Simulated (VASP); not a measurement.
NbB2, 3 atoms in the cell. Symmetry: P6/mmm, No. 191, hexagonal system. The conventional cell has a = 3.108 Å, b = 3.108 Å, c = 3.329 Å, α = 90.00°, β = 90.00°, γ = 120.00°. Nb (site symmetry 6/mmm) is surrounded by 12 B at 2.45 Å. B (site symmetry -6m2) is surrounded by 3 B at 1.79 Å. The cell is a database's computed one.

```yaml
Program: VASP 6.6.1
Task: single point
Functional: PBE
Potentials_or_basis: VASP PAW PBE potentials, release 64 (Nb_sv, B)
Cutoff: 520 eV
k_mesh: 15 × 15 × 12
Occupations: gaussian, width 0.1 eV
Spin: no spin polarisation
Dipole_correction: no
Further_INCAR_settings: ALGO = Normal; EDIFF = 1e-07; NBANDS = 16
```

Potentials or basis: VASP PAW PBE potentials, release 64 (Nb_sv, B).

Run with:

```bash
$ cat potpaw_PBE.64/Nb_sv/POTCAR potpaw_PBE.64/B/POTCAR > POTCAR
$ mpirun -np 1 vasp_std > vasp.out
```

Hardware: 1 thread of Intel(R) Xeon(R) Platinum 8175M CPU @ 2.50GHz (Skylake/Cascade Lake), with other jobs on the host.

Q: How long does it take, and how much memory?

A: Run time: 80 s on 1 thread of Intel(R) Xeon(R) Platinum 8175M CPU @ 2.50GHz (Skylake/Cascade Lake) (shared host), peak memory 0.2 GiB. Counts: scf iterations 13, k points 189.
